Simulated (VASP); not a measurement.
# LaAs (Fm-3m) in VASP: further runs

Runs on LaAs. Level: PBEsol. Tasks: single point.

Program: VASP 6.6.1. These are calculated values, not measurements. Logs are shortened: lines on timing, memory, paths and dates and some standing lists are left out, and cuts for length are marked.

### 1 The cell of the first run

It takes space group Fm-3m (No. 225, cubic). The conventional cell has a = 4.532 Å, b = 4.532 Å, c = 4.532 Å, α = 90.00°, β = 90.00°, γ = 90.00°. Within 3.0 Å of La (site symmetry m-3m) lie 6 As at 2.27 Å. As (site symmetry m-3m) has 6 La at 2.27 Å within 3.0 Å.

### 2 Single point, PBEsol (11.64 Å³/atom)

File INCAR:

```
PREC = Accurate
ENCUT = 520
EDIFF = 1E-6
ISMEAR = -1
SIGMA = 0.05
LREAL = F
LASPH = T
NELM = 100
ALGO = Normal
ISIF = 2
LWAVE = F
LCHARG = F
GGA = PS
NBANDS = 15
```

File KPOINTS:

```
Automatic mesh
0
Gamma
  10 10 10
```

File POSCAR:

```
LaAs
1.0
    0.0000000000      2.2660477748      2.2660477748
    2.2660477748      0.0000000000      2.2660477748
    2.2660477748      2.2660477748      0.0000000000
La As
1 1
Direct
    0.5000000000      0.5000000000      0.5000000000
    0.0000000000      0.0000000000      0.0000000000
```

Potentials or basis: VASP PAW PBE potentials, release 64 (La, As).

Run with:

```sh
$ cat potpaw_PBE.64/La/POTCAR potpaw_PBE.64/As/POTCAR > POTCAR
$ mpirun -np 1 vasp_std > vasp.out
```

OUTCAR:

```text
PREC = Accurate
   ENCUT = 520
   EDIFF = 1E-6
   ISMEAR = -1
   LREAL = F
   LASPH = T
   NELM = 100
   ISIF = 2
   GGA = PS

 ion  position               nearest neighbor table
   1  0.500  0.500  0.500-   2 2.27   2 2.27   2 2.27   2 2.27   2 2.27   2 2.27
   2  0.000  0.000  0.000-   1 2.27   1 2.27   1 2.27   1 2.27   1 2.27   1 2.27

  LATTYP: Found a face centered cubic cell.
 ALAT       =     4.5320955496

  Lattice vectors:

 A1 = (   0.0000000000,   2.2660477748,   2.2660477748)
 A2 = (   2.2660477748,   0.0000000000,   2.2660477748)
 A3 = (   2.2660477748,   2.2660477748,   0.0000000000)

Analysis of symmetry for initial positions (statically):
=====================================================================
 Subroutine PRICEL returns:
 Original cell was already a primitive cell.

 Routine SETGRP: Setting up the symmetry group for a
 face centered cubic supercell.

 Subroutine GETGRP returns: Found 48 space group operations
 (whereof 48 operations were pure point group operations)
 out of a pool of 48 trial point group operations.

The static configuration has the point symmetry O_h .

Analysis of symmetry for dynamics (positions and initial velocities):
=====================================================================
 Subroutine PRICEL returns:
 Original cell was already a primitive cell.

 Routine SETGRP: Setting up the symmetry group for a
 face centered cubic supercell.

 Subroutine GETGRP returns: Found 48 space group operations
 (whereof 48 operations were pure point group operations)
 out of a pool of 48 trial point group operations.

The dynamic configuration has the point symmetry O_h .

 Subroutine INISYM returns: Found 48 space group operations
 (whereof 48 operations are pure point group operations),
 and found     1 'primitive' translations

----------------------------------------------------------------------------------------

                                     Primitive cell

  volume of cell :      23.2722

  direct lattice vectors                    reciprocal lattice vectors
     0.000000000  2.266047775  2.266047775    -0.220648481  0.220648481  0.220648481
     2.266047775  0.000000000  2.266047775     0.220648481 -0.220648481  0.220648481
     2.266047775  2.266047775  0.000000000     0.220648481  0.220648481 -0.220648481

  length of vectors
     3.204675496  3.204675496  3.204675496     0.382174380  0.382174380  0.382174380

  position of ions in fractional coordinates (direct lattice)
     0.500000000  0.500000000  0.500000000
     0.000000000  0.000000000  0.000000000

  ion indices of the primitive-cell ions
   primitive index   ion index
                 1           1
                 2           2

----------------------------------------------------------------------------------------

 KPOINTS: Automatic mesh

Automatic generation of k-mesh.
 Grid dimensions read from file:
 generate k-points for:   10   10   10

 Generating k-lattice:

  Cartesian coordinates                     Fractional coordinates (reciprocal lattice)
    -0.022064848  0.022064848  0.022064848     0.100000000  0.000000000  0.000000000
     0.022064848 -0.022064848  0.022064848     0.000000000  0.100000000  0.000000000
     0.022064848  0.022064848 -0.022064848     0.000000000  0.000000000  0.100000000

  Length of vectors
     0.038217438  0.038217438  0.038217438

  Shift w.r.t. Gamma in fractional coordinates (k-lattice)
     0.000000000  0.000000000  0.000000000

 Subroutine IBZKPT returns following result:
 ===========================================

 Found     47 irreducible k-points:

 Following reciprocal coordinates:
            Coordinates               Weight
  0.000000  0.000000  0.000000      1.000000
  0.100000  0.000000  0.000000      8.000000
  0.200000  0.000000  0.000000      8.000000
  0.300000  0.000000  0.000000      8.000000
  0.400000  0.000000  0.000000      8.000000
  0.500000  0.000000  0.000000      4.000000
[... 16 lines left out ...]
  0.300000  0.300000  0.000000      6.000000
  0.400000  0.300000  0.000000     24.000000
 [... further k-points ...]
   k-points           NKPTS =     47   k-points in BZ     NKDIM =     47   number of bands    NBANDS=     15
   number of dos      NEDOS =    301   number of ions     NIONS =      2
   total plane-waves  NPLWV =  13824
   dimension x,y,z NGX =    24 NGY =   24 NGZ =   24
   dimension x,y,z NGXF=    48 NGYF=   48 NGZF=   48
   ions per type =               1   1
   NGX,Y,Z   is equivalent  to a cutoff of  12.45, 12.45, 12.45 a.u.
   NGXF,Y,Z  is equivalent  to a cutoff of  24.90, 24.90, 24.90 a.u.
 SYSTEM =  unknown system
   PREC   = accura    normal or accurate (medium, high low for compatibility)
   ISTART =      0    job   : 0-new  1-cont  2-samecut
   ICHARG =      2    charge: 1-file 2-atom 10-const
   ISPIN  =      1    spin polarized calculation?
   LNONCOLLINEAR =      F non collinear calculations
   LSORBIT =      F    spin-orbit coupling
   LASPH  =      T    aspherical Exc in radial PAW
   ENCUT  =  520.0 eV  38.22 Ry    6.18 a.u.   5.96  5.96  5.96*2*pi/ulx,y,z
   NELM   =    100;   NELMIN=  2; NELMDL= -5     # of ELM steps
   EDIFF  = 0.1E-05   stopping-criterion for ELM
   LREAL  =      F    real-space projection
   EDIFFG = 0.1E-04   stopping-criterion for IOM
   NSW    =      0    number of steps for IOM
   IBRION =     -1    ionic relax: 0-MD 1-quasi-New 2-CG
   NFREE  =      0    steps in history (QN), initial steepest desc. (CG)
   ISIF   =      2    stress and relaxation
   ISYM   =      2    0-nonsym 1-usesym 2-fastsym
   POTIM  = 0.5000    time-step for ionic-motion
   TEBEG  =    0.0;   TEEND  =   0.0 temperature during run
   PSTRESS=    0.0 pullay stress
   NELECT =      16.0000    total number of electrons
   NUPDOWN=      -1.0000    fix difference up-down
   EMIN   =  10.00;   EMAX   =-10.00  energy-range for DOS
   EFERMI =   0.00;   METHOD = LEGACY
   ISMEAR =    -1;   SIGMA  =   0.05  broadening in eV -4-tet -1-fermi 0-gaus
   EFERMI_NEDOS =   21; number of points for ismear=-14 and -15
   IALGO  =     38    algorithm
   IMIX   =      4    mixing-type and parameters
     AMIX     =   0.40;   BMIX     =  1.00
     AMIX_MAG =   1.60;   BMIX_MAG =  1.00
  volume/ion in A,a.u.               =      11.64        78.52
  Fermi-wavevector in a.u.,A,eV,Ry     =   1.444893  2.730452 28.405108  2.087717
  Thomas-Fermi vector in A             =   2.563137
   LORBIT       =      0    0 simple, 1 ext, 2 COOP (PROOUT), +10 PAW based schemes
   GGA     = PS    functional components
   LHFCALC =     F    Hartree Fock is set to
   AEXX    =    0.0000 exact exchange contribution
   IVDW    =     0    specifies the selected vdW correction
   LEPSILON=     F    determine dielectric tensor
   LRPA    =     F    only Hartree local field effects (RPA)
 non-spin polarized calculation
  energy-cutoff  :      520.00
  volume of cell :       23.27
 maximum number of plane-waves:       636
   NGX = 11   NGY = 11   NGZ = 11

 number of electron      15.9999998 magnetization

 Free energy of the ion-electron system (eV)
  ---------------------------------------------------
  ext. energy  EPLUGINS =         0.00000000
  ---------------------------------------------------
  free energy    TOTEN  =         3.49202524 eV

  energy without entropy =        3.50527671  energy(sigma->0) =        3.49865098

 E-fermi :  19.3788     XC(G=0): -14.2458

 val. band max:       19.3747740510   @ k =  -0.2000   0.1000   0.0000
 cond. band min:      19.5211501478   @ k =   0.3000   0.3000   0.0000
 fundamental gap:      0.1463760968
 Fermi energy:        19.3787530117

 k-point     1 :       0.0000    0.0000    0.0000
  band No.  band energies     occupation
      1     -14.3644      2.00000
      2       4.5523      2.00000
      3       4.5523      2.00000
      4       4.5523      2.00000
      5       9.3791      2.00000
      6      18.4519      2.00000
      7      18.4519      2.00000
      8      18.4519      2.00000
      9      18.4871      2.00000
     10      18.4871      2.00000
     11      18.4871      2.00000
     12      20.5546      0.00000
     13      21.8337      0.00000
     14      21.8337      0.00000
     15      25.1610      0.00000

 k-point     2 :       0.1000    0.0000    0.0000
  band No.  band energies     occupation
      1     -14.2305      2.00000
      2       3.3696      2.00000
      3       4.5352      2.00000
      4       4.5352      2.00000
      5      10.4007      2.00000
      6      17.3738      2.00000
      7      17.4605      2.00000
      8      17.4605      2.00000
      9      18.7327      2.00000
     10      18.8788      1.99991
     11      18.8788      1.99991
     12      21.5792      0.00000
     13      22.6090      0.00000
     14      22.6090      0.00000
     15      25.1711      0.00000

 k-point     3 :       0.2000    0.0000    0.0000
  band No.  band energies     occupation
      1     -13.8530      2.00000
      2       1.2390      2.00000
      3       4.4971      2.00000
      4       4.4971      2.00000
      5      11.8990      2.00000
      6      15.9492      2.00000
      7      15.9492      2.00000
      8      16.2928      2.00000
      9      18.9343      1.99972
     10      19.7327      0.00168
     11      19.7327      0.00168
     12      23.2169      0.00000
     13      23.6298      0.00000
     14      23.6298      0.00000
     15      25.1974      0.00000

 k-point     4 :       0.3000    0.0000    0.0000
  band No.  band energies     occupation
      1     -13.3166      2.00000
      2      -0.7805      2.00000
      3       4.4638      2.00000
      4       4.4638      2.00000
      5      12.6692      2.00000
      6      14.6533      2.00000
      7      14.6533      2.00000
      8      15.4638      2.00000
      9      20.0680      0.00000
     10      20.9292      0.00000
     11      20.9292      0.00000
     12      24.1855      0.00000
     13      24.1855      0.00000
     14      24.4302      0.00000
     15      25.2302      0.00000
[... 307 lines left out ...]
 k-point    22 :      -0.2000    0.2000    0.0000
  band No.  band energies     occupation
      1     -13.1305      2.00000
      2      -0.3986      2.00000
      3       2.3750      2.00000
      4       4.7276      2.00000
      5      12.6720      2.00000
      6      14.2505      2.00000
      7      14.5639      2.00000
      8      17.3581      2.00000
      9      19.8977      0.00006
     10      20.5201      0.00000
     11      22.8552      0.00000
     12      23.2297      0.00000
     13      24.3267      0.00000
     14      24.4219      0.00000
     15      25.0752      0.00000

 k-point    23 :       0.3000    0.3000    0.0000
  band No.  band energies     occupation
      1     -12.9494      2.00000
      2       0.3588      2.00000
      3       2.7962      2.00000
      4       2.7962      2.00000
      5       8.1225      2.00000
      6      14.8892      2.00000
      7      18.9924      1.99912
      8      19.5212      0.10958
      9      19.5212      0.10958
     10      22.5877      0.00000
     11      22.9026      0.00000
     12      22.9026      0.00000
     13      23.7748      0.00000
     14      24.1973      0.00000
     15      25.3388      0.00000

 k-point    24 :       0.4000    0.3000    0.0000
  band No.  band energies     occupation
      1     -12.5355      2.00000
      2      -0.4442      2.00000
      3       2.2499      2.00000
      4       2.5983      2.00000
      5       7.5076      2.00000
      6      14.8954      2.00000
      7      19.1630      1.97363
      8      19.2689      1.80008
      9      20.9214      0.00000
     10      22.9845      0.00000
     11      23.2569      0.00000
     12      23.4584      0.00000
     13      23.9753      0.00000
     14      24.5682      0.00000
     15      25.2422      0.00000

 [... further k-points ...]
[... 5 lines left out ...]
  --------------------------------------------------------------------------------------
  -------------------------------------------------------------------------------------
  Total       46.7409455     46.7409455     46.7409455      0.0000000      0.0000000      0.0000000
  in kB     3217.8877838   3217.8877838   3217.8877838      0.0000000      0.0000000      0.0000000
  external PRESSURE =    3217.8877838 kB  Pullay stress =       0.0000000 kB

 VOLUME and BASIS-vectors are now :
 -----------------------------------------------------------------------------
  energy-cutoff  :      520.00
  volume of cell :       23.27
      direct lattice vectors                 reciprocal lattice vectors
     0.000000000  2.266047775  2.266047775    -0.220648481  0.220648481  0.220648481
     2.266047775  0.000000000  2.266047775     0.220648481 -0.220648481  0.220648481
     2.266047775  2.266047775  0.000000000     0.220648481  0.220648481 -0.220648481

 POSITION                                       TOTAL-FORCE (eV/Angst)
 -----------------------------------------------------------------------------------
      2.26605      2.26605      2.26605         0.000000     -0.000000     -0.000000
      0.00000      0.00000      0.00000        -0.000000      0.000000      0.000000
 -----------------------------------------------------------------------------------
    total drift:                               -0.000000     -0.000000      0.000000

  FREE ENERGIE OF THE ION-ELECTRON SYSTEM (eV)
  ---------------------------------------------------
  free  energy   TOTEN  =         3.4920252414 eV

  energy  without entropy=        3.5052767093  energy(sigma->0) =        3.49865098
```

It took 18 s on 1 thread of Intel Xeon Platinum 8259CL at 2.50GHz (Skylake/Cascade Lake), shared host; peak memory 0.16 GiB.

What came out:

- Free energy: 3.4920 eV
- Pressure: 321.8 GPa
- Band gap on the k mesh: zero (bands 8 and 9 overlap by 3.06 eV)

Caveat: the cell stands under pressure; the PAW data sets were made with another functional, which shifts forces and pressure a little; spin-orbit coupling is left out, which moves the levels of the heavy elements.

[end of part 1 of 2]
